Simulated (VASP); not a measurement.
# BAs: X-ray absorption with a core hole, part 2 of 2

Aim: an X-ray absorption edge of BAs by the supercell core-hole method. The cell has space group F-43m. The start is a cell from a database of measured crystal structures.

VASP 6.6.1, plane waves and PAW; the level of theory is named at each step.

So far. Step 3 (K edge, Wyckoff site B a, full hole): The smoothed xx curve reaches a tenth of its top at about 190 eV.

### 4. K edge, Wyckoff site B a, no hole

This step: supercell core-hole method, PBE, no hole; plane waves and PAW (B, As, B) (VASP 6.6.1).

With CLZ = 0 the final states feel no hole, which shows what the hole does. NBANDS covers the range above the edge.

INCAR reads:

```
SYSTEM = BAs
PREC = Accurate
ENCUT = 400
EDIFF = 1E-06
NELM = 100
ISMEAR = 0
SIGMA = 0.05
LREAL = .FALSE.
ALGO = Normal
GGA = PE
NBANDS = 120
LWAVE = .FALSE.
LCHARG = .FALSE.
KPAR = 2
ICORELEVEL = 2
CLNT = 1
CLN = 1
CLL = 0
CLZ = 0
CH_LSPEC = .TRUE.
CH_NEDOS = 1500
CH_SIGMA = 0.5
```

POSCAR reads:

```
BAs
1.0
   -2.3885000000     -2.3885000000     -4.7770000000
   -2.3885000000     -2.3885000000      4.7770000000
   -2.3885000000      4.7770000000      2.3885000000
B As B
1 6 5
Direct
    0.6666666667      0.0000000000      0.3333333333
    0.5416666667      0.6250000000      0.3333333333
    0.3750000000      0.1250000000      0.0000000000
    0.8750000000      0.6250000000      0.0000000000
    0.7083333333      0.1250000000      0.6666666667
    0.2083333333      0.6250000000      0.6666666667
    0.0416666667      0.1250000000      0.3333333333
    0.5000000000      0.5000000000      0.0000000000
    0.0000000000      0.0000000000      0.0000000000
    0.8333333333      0.5000000000      0.6666666667
    0.3333333333      0.0000000000      0.6666666667
    0.1666666667      0.5000000000      0.3333333333
```

KPOINTS reads:

```
Automatic mesh
0
Gamma
3 3 3
0 0 0
```

Potentials, in the order of the species: B, As and B (PBE family, release 64).

On the command line:

```console
> mpirun -np 8 vasp_std
```

The log of the run:

```text
[banner, memory and clock lines left out]
running    8 mpi-ranks, on    1 nodes
 distrk:  each k-point on    4 cores,    2 groups
 distr:  one band on    1 cores,    4 groups

 POSCAR found type information on POSCAR B AsB
 POSCAR found :  3 types and      12 ions
 [... a notice as in an earlier step ...]

 LDA part: xc-table for (Slater+PW92), standard interpolation
 POSCAR, INCAR and KPOINTS ok, starting setup
 FFT: planning ... GRIDC
 FFT: planning ... GRID_SOFT
 FFT: planning ... GRID
 WAVECAR not read
 entering main loop
       N       E                     dE             d eps       ncg     rms          rms(c)
DAV:   1     0.118896913707E+03    0.11890E+03   -0.13033E+04  2400   0.283E+02
DAV:   2    -0.650905220427E+02   -0.18399E+03   -0.17213E+03  2928   0.870E+01
DAV:   3    -0.722184758914E+02   -0.71280E+01   -0.70190E+01  2840   0.148E+01
DAV:   4    -0.722417237665E+02   -0.23248E-01   -0.23243E-01  2848   0.814E-01
DAV:   5    -0.722417451326E+02   -0.21366E-04   -0.21366E-04  2768   0.289E-02    0.121E+01
DAV:   6    -0.687680306255E+02    0.34737E+01   -0.33108E-01  2704   0.279E+00    0.569E+00
DAV:   7    -0.684116701097E+02    0.35636E+00   -0.50912E-01  2904   0.132E+00    0.244E+00
DAV:   8    -0.683770019916E+02    0.34668E-01   -0.48137E-02  2752   0.463E-01    0.241E-01
DAV:   9    -0.683787981558E+02   -0.17962E-02   -0.35750E-03  2720   0.109E-01    0.158E-01
DAV:  10    -0.683795624039E+02   -0.76425E-03   -0.59340E-04  2640   0.462E-02    0.382E-02
DAV:  11    -0.683795738563E+02   -0.11452E-04   -0.24145E-05  2912   0.971E-03    0.242E-02
DAV:  12    -0.683795757388E+02   -0.18824E-05   -0.70645E-06  2704   0.470E-03    0.389E-03
DAV:  13    -0.683795759901E+02   -0.25134E-06   -0.11628E-07  1872   0.575E-04
   1 F= -.68379576E+02 E0= -.68379576E+02  d E =-.453074E-12
 Starting Core_Hole_Spec
 Ending Core_Hole_Spec
```

Elapsed: 11 s, on 8 MPI ranks of Intel Xeon 6975P-C (Granite Rapids), shared host; peak memory 1.4 GiB.

From OUTCAR (step 4):

```text
 Found     10 irreducible k-points:

   NELECT =      48.0000    total number of electrons

 the core state eigenenergies are
   1-  1s   -167.6456
   2-  1s -11706.2391  2s  -1474.8357  2p  -1291.6557  3s   -178.9695  3p   -122.3535
       3d    -29.3905
   3-  1s -11706.2391  2s  -1474.8357  2p  -1291.6556  3s   -178.9695  3p   -122.3535
       3d    -29.3905
   4-  1s -11706.2391  2s  -1474.8357  2p  -1291.6557  3s   -178.9695  3p   -122.3535
       3d    -29.3905
   5-  1s -11706.2391  2s  -1474.8357  2p  -1291.6557  3s   -178.9695  3p   -122.3535
       3d    -29.3905
   6-  1s -11706.2391  2s  -1474.8357  2p  -1291.6557  3s   -178.9695  3p   -122.3535
       3d    -29.3905
   7-  1s -11706.2391  2s  -1474.8357  2p  -1291.6557  3s   -178.9695  3p   -122.3535
       3d    -29.3905
   8-  1s   -167.6456
   9-  1s   -167.6456
  10-  1s   -167.6456
  11-  1s   -167.6456
  12-  1s   -167.6456

 E-fermi :   6.3683

 k-point     1 :       0.0000    0.0000    0.0000
  band No.  band energies     occupation
    ...
     20       4.3071      2.00000
     21       4.3073      2.00000
     22       6.1300      2.00000
     23       6.1302      2.00000
     24       6.1306      2.00000
     25       8.6075      0.00000
     26       8.6075      0.00000
     27       8.8185      0.00000
     28       9.3996      0.00000
     29       9.4001      0.00000
    ...

 k-point     2 :       0.3333    0.0000    0.0000
  band No.  band energies     occupation
    ...
     20       3.1063      2.00000
     21       3.3656      2.00000
     22       3.8408      2.00000
     23       4.3794      2.00000
     24       5.4479      2.00000
     25       9.3263      0.00000
     26       9.3726      0.00000
     27       9.7046      0.00000
     28       9.8242      0.00000
     29       9.9755      0.00000
    ...

  Total        3.5510080      3.5510080      3.3857392      0.1120277     -0.0063411     -0.0063411
  in kB       34.7940718     34.7940718     33.1747069      1.0976883     -0.0621327     -0.0621327
  external PRESSURE =      34.2542835 kB  Pullay stress =       0.0000000 kB

 POSITION                                       TOTAL-FORCE (eV/Angst)
 -----------------------------------------------------------------------------------
     -2.38850     -0.00000     -2.38850         0.004886      0.004886     -0.012974
     -3.58275     -1.19425      1.19425        -0.004889     -0.004889      0.012973
     -1.19425     -1.19425     -1.19425        -0.004894     -0.004873      0.012974
     -3.58275     -3.58275     -1.19425        -0.004894     -0.004873      0.012975
     -3.58275      1.19425     -1.19425        -0.004873     -0.004894      0.012974
     -3.58275      1.19425      3.58275        -0.004873     -0.004894      0.012975
     -1.19425      1.19425      1.19425        -0.004889     -0.004889      0.012973
     -2.38850     -2.38850      0.00000         0.004887      0.004884     -0.012974
      0.00000      0.00000      0.00000         0.004886      0.004884     -0.012974
     -4.77700      0.00000      0.00000         0.004884      0.004887     -0.012974
     -2.38850      2.38850      0.00000         0.004884      0.004886     -0.012974
     -2.38850     -0.00000      2.38850         0.004886      0.004886     -0.012973
 -----------------------------------------------------------------------------------
    total drift:                               -0.000127     -0.000117      0.000122

  FREE ENERGIE OF THE ION-ELECTRON SYSTEM (eV)
  ---------------------------------------------------
  free  energy   TOTEN  =       -68.3795759901 eV

  energy  without entropy=      -68.3795759901  energy(sigma->0) =      -68.37957599

[... 9 parts as in an earlier step ...]

[... 4 further parts left out ...]
```

Numbers from this step:

```
free energy (TOTEN) : -68.3796 eV
Fermi energy        : 6.368 eV
pressure            : 3.425 GPa
```

The imaginary dielectric function times 10^5 has structure finer than the step of the table below, so its rows give means over 2 eV, whole bins alone (the curve runs from 186 to 231 eV). Peaks (eV: height): xx 195.9: 152, 198.1: 148, 200.6: 170, 205.4: 125, 212.6: 86.5, 217.7: 87.2; zz 195.6: 144, 198.0: 144, 200.7: 171, 205.3: 132, 213.3: 83.7.

Smoothed further by a Gaussian, to a width of roughly 1 to 1.2 eV in all; heights scale with one over the cell volume; the energy axis is the program's own, and the fall at its high end is where NBANDS ends. Table of imaginary dielectric function times 10^5 by photon energy; means over each step:

```tsv
photon energy (eV)	xx	zz
188	0.0294	0.0326
190	8.75	9.80
192	86.8	86.0
194	122	124
196	130	127
198	124	124
200	139	141
202	76.5	76.9
204	78.3	75.2
206	76.1	78.0
208	35.8	37.6
210	55.4	53.1
212	71.7	68.2
214	70.8	76.2
216	68.2	71.0
218	77.5	68.9
220	39.3	37.1
222	6.40	4.53
224	3.8e-4	0
```

The smoothed xx curve reaches a tenth of its top at about 191 eV.

### 5. Summary

This step: supercell core-hole method, PBE; plane waves and PAW (VASP 6.6.1).

This step runs nothing: it gathers the runs above.

Core-hole runs:

```tsv
site	hole	cost (core minutes)
B a	full hole	1.47
B a	no hole	1.41
```

### 6. Outcome

| Quantity | Value |
| --- | --- |
| K edge of B a, full hole | xx reaches a tenth of its top at 189.88 eV on the program's axis; share within the next 5 eV of the next 20 eV: 45 % |
| K edge of B a, no hole | xx reaches a tenth of its top at 190.65 eV on the program's axis; share within the next 5 eV of the next 20 eV: 28 % |

In words: The B K edge, for light polarised along x, reaches a tenth of its top at 189.88 eV on the program's axis. That mark passes over any weaker pre-edge, and only dipole transitions enter. In the charged run (full hole) weight just under or at the onset may be a state bound to the hole or the highest filled band counted as a final state; this wasn't checked, so onset and share of that run are in doubt. Share of the first 20 eV of absorption that lies within 5 eV of the onset: 28 % with no hole and 45 % with full hole. The hole draws weight to the edge. One site of the element was run (Wyckoff letter a). With 12 atoms and a 3×3×3 mesh the peak shapes still carry the imprint of the mesh, and the holes are close enough to feel one another. The fall at the high end is where NBANDS ends. The other core electrons stay frozen, so neither the program's energy axis nor the change of TOTEN is an excitation energy; spectra are aligned at the onset when set beside measurement. The given cell is kept, although it stands at +3.4 GPa at PBE and ENCUT = 400 eV, which holds the mismatch of the given cell with this functional and any basis-set error. Not tabulated here, as repeats of values shown or as unfit to read for their mesh, reference level or band range: gaps (K edge, supercell without a hole); pressures of a box with vacuum or a charge (K edge); core levels (K edge).

[Lines on the potential files, build, host, timing and source positions are cut from VASP's logs without a mark.]

[Logs are printed without paths, hosts, clocks, repeated set-up lines and the standing remarks that a program may print on its own settings, such as how far it seeks lower states.]

[Hosts, paths, dates, database ids (printed as entryN), source tags and the programs' standing remarks are cut or masked in the printed files.]
